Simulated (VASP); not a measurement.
# GaFe3 (Fm-3m) in VASP: a series of runs

Runs on GaFe3. Level: PBEsol. Tasks: single point.

All numbers are computed with VASP 6.6.1; they aren't measurements. Logs are shortened: lines on timing, memory, paths and dates and some standing lists are left out, and cuts for length are marked.

### 1 The cell of the first run

The structure is cubic, space group Fm-3m (No. 225). Conventional cell: a = 5.035 Å, b = 5.035 Å, c = 5.035 Å, α = 90.00°, β = 90.00°, γ = 90.00°. Within 2.9 Å of Ga (site symmetry m-3m) lie 14 Fe at 2.18 to 2.52 Å. Within 2.9 Å of Fe (site symmetry m-3m) lie 8 Fe at 2.18 Å and 6 Ga at 2.52 Å. Fe (site symmetry -43m) has 4 Ga at 2.18 Å and 10 Fe at 2.18 to 2.52 Å within 2.9 Å.

### 2 Single point, PBEsol (7.98 Å³/atom)

INCAR

```
SYSTEM = GaFe3
PREC = Accurate
ENCUT = 520
EDIFF = 1E-6
ISMEAR = -1
SIGMA = 0.03
LREAL = .False.
LASPH = .True.
NELM = 100
ALGO = Normal
ISIF = 2
LWAVE = .False.
LCHARG = .False.
GGA = PS
NBANDS = 26
```

KPOINTS

```
regular mesh
0
Gamma
  8 8 8
  0 0 0
```

POSCAR

```
GaFe3
1.0
    0.0000000000      2.5175916728      2.5175916728
    2.5175916728      0.0000000000      2.5175916728
    2.5175916728      2.5175916728      0.0000000000
Ga Fe
1 3
Direct
    0.0000000000      0.0000000000      0.0000000000
    0.5000000000      0.5000000000      0.5000000000
    0.7500000000      0.7500000000      0.7500000000
    0.2500000000      0.2500000000      0.2500000000
```

Potentials or basis: VASP PAW PBE potentials, release 64 (Ga_d, Fe).

The run is started by

```bash
> cat potpaw_PBE.64/Ga_d/POTCAR potpaw_PBE.64/Fe/POTCAR > POTCAR
> mpirun -np 1 vasp_std > vasp.out
```

OUTCAR:

```text
SYSTEM = GaFe3
   PREC = Accurate
   ENCUT = 520
   EDIFF = 1E-6
   ISMEAR = -1
   LREAL = .False.
   LASPH = .True.
   NELM = 100
   ISIF = 2
   GGA = PS

 ion  position               nearest neighbor table
   1  0.000  0.000  0.000-   3 2.18   3 2.18   3 2.18   3 2.18   4 2.18   4 2.18   4 2.18   4 2.18
                             2 2.52   2 2.52   2 2.52   2 2.52   2 2.52   2 2.52
   2  0.500  0.500  0.500-   4 2.18   4 2.18   4 2.18   3 2.18   4 2.18   3 2.18   3 2.18   3 2.18
                             1 2.52   1 2.52   1 2.52   1 2.52   1 2.52   1 2.52
   3  0.750  0.750  0.750-   2 2.18   2 2.18   2 2.18   1 2.18   2 2.18   1 2.18   1 2.18   1 2.18
                             4 2.52   4 2.52   4 2.52   4 2.52   4 2.52   4 2.52
   4  0.250  0.250  0.250-   1 2.18   1 2.18   1 2.18   1 2.18   2 2.18   2 2.18   2 2.18   2 2.18
                             3 2.52   3 2.52   3 2.52   3 2.52   3 2.52   3 2.52

  LATTYP: Found a face centered cubic cell.
 ALAT       =     5.0351833456

  Lattice vectors:

 A1 = (   0.0000000000,   2.5175916728,   2.5175916728)
 A2 = (   2.5175916728,   0.0000000000,   2.5175916728)
 A3 = (   2.5175916728,   2.5175916728,   0.0000000000)

Analysis of symmetry for initial positions (statically):
=====================================================================
 Subroutine PRICEL returns:
 Original cell was already a primitive cell.

 Routine SETGRP: Setting up the symmetry group for a
 face centered cubic supercell.

 Subroutine GETGRP returns: Found 48 space group operations
 (whereof 48 operations were pure point group operations)
 out of a pool of 48 trial point group operations.

The static configuration has the point symmetry O_h .

Analysis of symmetry for dynamics (positions and initial velocities):
=====================================================================
 Subroutine PRICEL returns:
 Original cell was already a primitive cell.

 Routine SETGRP: Setting up the symmetry group for a
 face centered cubic supercell.

 Subroutine GETGRP returns: Found 48 space group operations
 (whereof 48 operations were pure point group operations)
 out of a pool of 48 trial point group operations.

The dynamic configuration has the point symmetry O_h .

 Subroutine INISYM returns: Found 48 space group operations
 (whereof 48 operations are pure point group operations),
 and found     1 'primitive' translations

----------------------------------------------------------------------------------------

                                     Primitive cell

  volume of cell :      31.9143

  direct lattice vectors                    reciprocal lattice vectors
     0.000000000  2.517591673  2.517591673    -0.198602500  0.198602500  0.198602500
     2.517591673  0.000000000  2.517591673     0.198602500 -0.198602500  0.198602500
     2.517591673  2.517591673  0.000000000     0.198602500  0.198602500 -0.198602500

  length of vectors
     3.560412288  3.560412288  3.560412288     0.343989620  0.343989620  0.343989620

  position of ions in fractional coordinates (direct lattice)
     0.000000000  0.000000000  0.000000000
     0.500000000  0.500000000  0.500000000
     0.750000000  0.750000000  0.750000000
     0.250000000  0.250000000  0.250000000

  ion indices of the primitive-cell ions
   primitive index   ion index
                 1           1
                 2           2
                 3           3
                 4           4

----------------------------------------------------------------------------------------

 KPOINTS: regular mesh

Automatic generation of k-mesh.
 Grid dimensions read from file:
 generate k-points for:    8    8    8

 Generating k-lattice:

  Cartesian coordinates                     Fractional coordinates (reciprocal lattice)
    -0.024825312  0.024825312  0.024825312     0.125000000  0.000000000  0.000000000
     0.024825312 -0.024825312  0.024825312     0.000000000  0.125000000  0.000000000
     0.024825312  0.024825312 -0.024825312     0.000000000  0.000000000  0.125000000

  Length of vectors
     0.042998703  0.042998703  0.042998703

  Shift w.r.t. Gamma in fractional coordinates (k-lattice)
     0.000000000  0.000000000  0.000000000

 Subroutine IBZKPT returns following result:
 ===========================================

 Found     29 irreducible k-points:

 Following reciprocal coordinates:
            Coordinates               Weight
  0.000000  0.000000  0.000000      1.000000
  0.125000  0.000000  0.000000      8.000000
  0.250000  0.000000  0.000000      8.000000
  0.375000  0.000000  0.000000      8.000000
  0.500000  0.000000  0.000000      4.000000
  0.125000  0.125000  0.000000      6.000000
[... 16 lines left out ...]
  0.500000  0.250000  0.125000     48.000000
 -0.375000  0.250000  0.125000     24.000000
 [... further k-points ...]
   k-points           NKPTS =     29   k-points in BZ     NKDIM =     29   number of bands    NBANDS=     26
   number of dos      NEDOS =    301   number of ions     NIONS =      4
   total plane-waves  NPLWV =  21952
   dimension x,y,z NGX =    28 NGY =   28 NGZ =   28
   dimension x,y,z NGXF=    56 NGYF=   56 NGZF=   56
   ions per type =               1   3
   NGX,Y,Z   is equivalent  to a cutoff of  13.07, 13.07, 13.07 a.u.
   NGXF,Y,Z  is equivalent  to a cutoff of  26.15, 26.15, 26.15 a.u.
 SYSTEM =  GaFe3
   PREC   = accura    normal or accurate (medium, high low for compatibility)
   ISTART =      0    job   : 0-new  1-cont  2-samecut
   ICHARG =      2    charge: 1-file 2-atom 10-const
   ISPIN  =      1    spin polarized calculation?
   LNONCOLLINEAR =      F non collinear calculations
   LSORBIT =      F    spin-orbit coupling
   LASPH  =      T    aspherical Exc in radial PAW
   ENCUT  =  520.0 eV  38.22 Ry    6.18 a.u.   6.62  6.62  6.62*2*pi/ulx,y,z
   NELM   =    100;   NELMIN=  2; NELMDL= -5     # of ELM steps
   EDIFF  = 0.1E-05   stopping-criterion for ELM
   LREAL  =      F    real-space projection
   EDIFFG = 0.1E-04   stopping-criterion for IOM
   NSW    =      0    number of steps for IOM
   IBRION =     -1    ionic relax: 0-MD 1-quasi-New 2-CG
   NFREE  =      0    steps in history (QN), initial steepest desc. (CG)
   ISIF   =      2    stress and relaxation
   ISYM   =      2    0-nonsym 1-usesym 2-fastsym
   POTIM  = 0.5000    time-step for ionic-motion
   TEBEG  =    0.0;   TEEND  =   0.0 temperature during run
   PSTRESS=    0.0 pullay stress
   NELECT =      37.0000    total number of electrons
   NUPDOWN=      -1.0000    fix difference up-down
   EMIN   =  10.00;   EMAX   =-10.00  energy-range for DOS
   EFERMI =   0.00;   METHOD = LEGACY
   ISMEAR =    -1;   SIGMA  =   0.03  broadening in eV -4-tet -1-fermi 0-gaus
   EFERMI_NEDOS =   21; number of points for ismear=-14 and -15
   IALGO  =     38    algorithm
   IMIX   =      4    mixing-type and parameters
     AMIX     =   0.40;   BMIX     =  1.00
     AMIX_MAG =   1.60;   BMIX_MAG =  1.00
  volume/ion in A,a.u.               =       7.98        53.84
  Fermi-wavevector in a.u.,A,eV,Ry     =   1.719809  3.249967 40.242517  2.957742
  Thomas-Fermi vector in A             =   2.796366
   LORBIT       =      0    0 simple, 1 ext, 2 COOP (PROOUT), +10 PAW based schemes
   GGA     = PS    functional components
   LHFCALC =     F    Hartree Fock is set to
   AEXX    =    0.0000 exact exchange contribution
   IVDW    =     0    specifies the selected vdW correction
   LEPSILON=     F    determine dielectric tensor
   LRPA    =     F    only Hartree local field effects (RPA)
 non-spin polarized calculation
  energy-cutoff  :      520.00
  volume of cell :       31.91
 maximum number of plane-waves:       881
 NGX is ok and might be reduce to    28
   NGX = 13   NGY = 13   NGZ = 13

 number of electron      36.9999999 magnetization

 Free energy of the ion-electron system (eV)
  ---------------------------------------------------
  ext. energy  EPLUGINS =         0.00000000
  ---------------------------------------------------
  free energy    TOTEN  =       -25.72139633 eV

  energy without entropy =      -25.70401658  energy(sigma->0) =      -25.71270645

 E-fermi :  11.5903     XC(G=0): -15.6478

 val. band max:       11.5744897828   @ k =   0.3750   0.0000   0.0000
 cond. band min:      11.5957978330   @ k =   0.5000   0.2500   0.1250
 fundamental gap:      0.0213080502
 Fermi energy:        11.5903429966

 k-point     1 :       0.0000    0.0000    0.0000
  band No.  band energies     occupation
      1      -3.7286      2.00000
      2      -3.7286      2.00000
      3      -3.6963      2.00000
      4      -3.6963      2.00000
      5      -3.6963      2.00000
      6      -1.6763      2.00000
[... 18 lines left out ...]
     25      20.9080      0.00000
     26      20.9105      0.00000

 k-point     2 :       0.1250    0.0000    0.0000
  band No.  band energies     occupation
      1      -3.7119      2.00000
      2      -3.7119      2.00000
      3      -3.7038      2.00000
      4      -3.6929      2.00000
      5      -3.6929      2.00000
      6      -1.3721      2.00000
[... 18 lines left out ...]
     25      20.4489      0.00000
     26      21.0863      0.00000

 k-point     3 :       0.2500    0.0000    0.0000
  band No.  band energies     occupation
      1      -3.7226      2.00000
      2      -3.6950      2.00000
      3      -3.6950      2.00000
      4      -3.6617      2.00000
      5      -3.6617      2.00000
      6      -0.5013      2.00000
[... 572 lines left out ...]
 k-point    23 :       0.5000    0.2500    0.1250
  band No.  band energies     occupation
      1      -3.7477      2.00000
      2      -3.7014      2.00000
      3      -3.6712      2.00000
      4      -3.6552      2.00000
      5      -3.6018      2.00000
      6       1.2617      2.00000
[... 18 lines left out ...]
     25      21.0864      0.00000
     26      22.0413      0.00000

 k-point    24 :      -0.3750    0.2500    0.1250
  band No.  band energies     occupation
      1      -3.7385      2.00000
      2      -3.7148      2.00000
      3      -3.6691      2.00000
      4      -3.6492      2.00000
      5      -3.5887      2.00000
      6       1.9107      2.00000
[... 18 lines left out ...]
     25      21.0199      0.00000
     26      22.0127      0.00000

 [... further k-points ...]

------------------------ aborting loop because EDIFF is reached ----------------------------------------

  FORCE on cell =-STRESS in cart. coord.  units (eV):
  Direction    XX          YY          ZZ          XY          YZ          ZX
  --------------------------------------------------------------------------------------
  -------------------------------------------------------------------------------------
  Total       30.2076690     30.2076690     30.2076690      0.0000000      0.0000000     -0.0000000
  in kB     1516.4982761   1516.4982761   1516.4982761      0.0000000      0.0000000     -0.0000000
  external PRESSURE =    1516.4982761 kB  Pullay stress =       0.0000000 kB

 VOLUME and BASIS-vectors are now :
 -----------------------------------------------------------------------------
  energy-cutoff  :      520.00
  volume of cell :       31.91
      direct lattice vectors                 reciprocal lattice vectors
     0.000000000  2.517591673  2.517591673    -0.198602500  0.198602500  0.198602500
     2.517591673  0.000000000  2.517591673     0.198602500 -0.198602500  0.198602500
     2.517591673  2.517591673  0.000000000     0.198602500  0.198602500 -0.198602500

 POSITION                                       TOTAL-FORCE (eV/Angst)
 -----------------------------------------------------------------------------------
      0.00000      0.00000      0.00000         0.000000     -0.000000      0.000000
      2.51759      2.51759      2.51759         0.000000     -0.000000      0.000000
      3.77639      3.77639      3.77639        -0.000000     -0.000000     -0.000000
      1.25880      1.25880      1.25880         0.000000      0.000000      0.000000
 -----------------------------------------------------------------------------------
    total drift:                                0.000000     -0.000000      0.000000

  FREE ENERGIE OF THE ION-ELECTRON SYSTEM (eV)
  ---------------------------------------------------
  free  energy   TOTEN  =       -25.7213963251 eV

  energy  without entropy=      -25.7040165836  energy(sigma->0) =      -25.71270645
```

It took 32 s on 1 thread of Intel Xeon Platinum 8259CL at 2.50GHz (Skylake/Cascade Lake), shared host; peak memory 0.17 GiB.

What came out:

| Item | Value |
| --- | --- |
| Free energy | -25.7214 eV |
| Pressure | 151.6 GPa |
| Band gap on the k mesh | zero (an odd number of electrons rules out a gap without spin polarisation) |

Caveat: the cell stands under pressure; the PAW data sets were made with another functional, which shifts forces and pressure a little; the run has no spin polarisation. Spin polarisation is off, so any magnetic state and its effect on volume and gap are missing.

(Continued in part 2 of 2.)
